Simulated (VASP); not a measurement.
Write the native input for VASP 6.6.1 that does the following.

```yaml
Task: single point
Functional: PBEsol
Potentials_or_basis: VASP PAW PBE potentials, release 64 (Sc_sv, In_d)
Cutoff: 520 eV
k_mesh: 8 × 8 × 8
Occupations: fermi-dirac, width 0.08 eV
Spin: no spin polarisation
Dipole_correction: no
Further_INCAR_settings: ALGO = Normal; EDIFF = 1e-07; NBANDS = 33
```

The structure of ScIn3 lies in POSCAR:

```
ScIn3
1.0
    4.4600000000      0.0000000000      0.0000000000
    0.0000000000      4.4600000000      0.0000000000
    0.0000000000      0.0000000000      4.5046000000
Sc In
1 3
Direct
    0.0000000000      0.0000000000      0.0000000000
    0.0000000000      0.5000000000      0.5000000000
    0.5000000000      0.0000000000      0.5000000000
    0.5000000000      0.5000000000      0.0000000000
```

This cell differs from its parent crystal: zz strain of +1 %.

The input as run:

INCAR

```
SYSTEM = ScIn3
PREC = Accurate
ENCUT = 520
EDIFF = 1E-7
ISMEAR = -1
SIGMA = 0.08
LREAL = .False.
LASPH = .True.
NELM = 80
ALGO = Normal
ISIF = 2
LWAVE = .False.
LCHARG = .True.
GGA = PS
LELF = .True.
LVHAR = .True.
NBANDS = 33
```

KPOINTS

```
Automatic mesh
0
Gamma
  8 8 8
  0 0 0
```

Potentials or basis: VASP PAW PBE potentials, release 64 (Sc_sv, In_d).

The run is started by

```bash
$ cat potpaw_PBE.64/Sc_sv/POTCAR potpaw_PBE.64/In_d/POTCAR > POTCAR
$ mpirun -np 1 vasp_std > vasp.out
```

Results of the run:

```json
{
 "Pressure": "-0.9 GPa",
 "Band gap on the k mesh": "zero (bands 25 and 26 overlap by 3.20 eV)"
}
```

Caveat: the cell differs from its parent crystal (zz strain of +1 %); the PAW data sets were made with another functional, which shifts forces and pressure a little; spin-orbit coupling is left out, which moves the levels of the heavy elements.

It took 4.7 min on 1 thread of Oxide Virtual Turin-like Processor, with other jobs on the host, peak memory 0.3 GiB.
